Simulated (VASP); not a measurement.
Write the native input for VASP 6.6.1 that does the following.

- Task: single point
- Functional: PBE
- Potentials or basis: VASP PAW PBE potentials, release 64 (Ni, Hg)
- Cutoff: 520 eV
- k mesh: 7 × 7 × 7
- Occupations: fermi-dirac, width 0.05 eV
- Spin: collinear spin, ferromagnetic start
- Starting moments: [1.0, 1.0, 1.0, 0.0] μB
- Further INCAR settings: ALGO = Normal; EDIFF = 1e-07; NBANDS = 33

The structure of Ni3Hg lies in POSCAR:

```
Ni3Hg
1.0
    3.7449110000      0.0000000000      0.0000000000
    0.0000000000      3.7449110000      0.0000000000
    0.0000000000      0.0000000000      3.7449110000
Ni Hg
3 1
Direct
    0.9933987000      0.4888431200      0.4968049800
    0.4933987000      0.9888431200      0.4968049800
    0.4933987000      0.4888431200      0.9968049800
    0.0198038900      0.0334706400      0.0095850600
```

The cell comes from a database or a generator and needn't be the stable form of this composition.

The cell isn't the ideal one: all Ni atoms moved 0.2 Å in one direction.

These files were run (other wordings do the same):

INCAR

```
PREC = Accurate ; ENCUT = 520
EDIFF = 1E-7 ; ISMEAR = -1
SIGMA = 0.05 ; LREAL = F
LASPH = T ; NELM = 100
ALGO = Normal ; ISIF = 2
LWAVE = F ; LCHARG = F
ISPIN = 2 ; MAGMOM = 1 1 1 0
LORBIT = 11 ; LMAXMIX = 4
GGA = PE ; NBANDS = 33
```

KPOINTS

```
Automatic mesh
0
Gamma
  7 7 7
```

Potentials or basis: VASP PAW PBE potentials, release 64 (Ni, Hg).

Command:

```bash
$ cat potpaw_PBE.64/Ni/POTCAR potpaw_PBE.64/Hg/POTCAR > POTCAR
$ mpirun -np 1 vasp_std > vasp.out
```

Results of the run:

```yaml
Pressure: 4.4 GPa
Largest_force: 2.427 eV/Å
Band_gap_on_the_k_mesh: none (metal or under the smearing width)
Net_moment: 1.08 μB per cell
Site_moments: Ni +0.37, +0.38; Hg -0.01 μB
Valence_electrons_inside_the_program's_atomic_spheres: Ni 9.20, 9.19; Hg 10.76
```

Caveat: forces of over 1 eV/Å show positions far from the minimum, so gaps and moduli don't describe the material at rest.

Wall time 7.3 min on 1 thread of Intel(R) Xeon(R) Platinum 8488C (Sapphire Rapids) (shared host), peak memory 0.49 GiB.
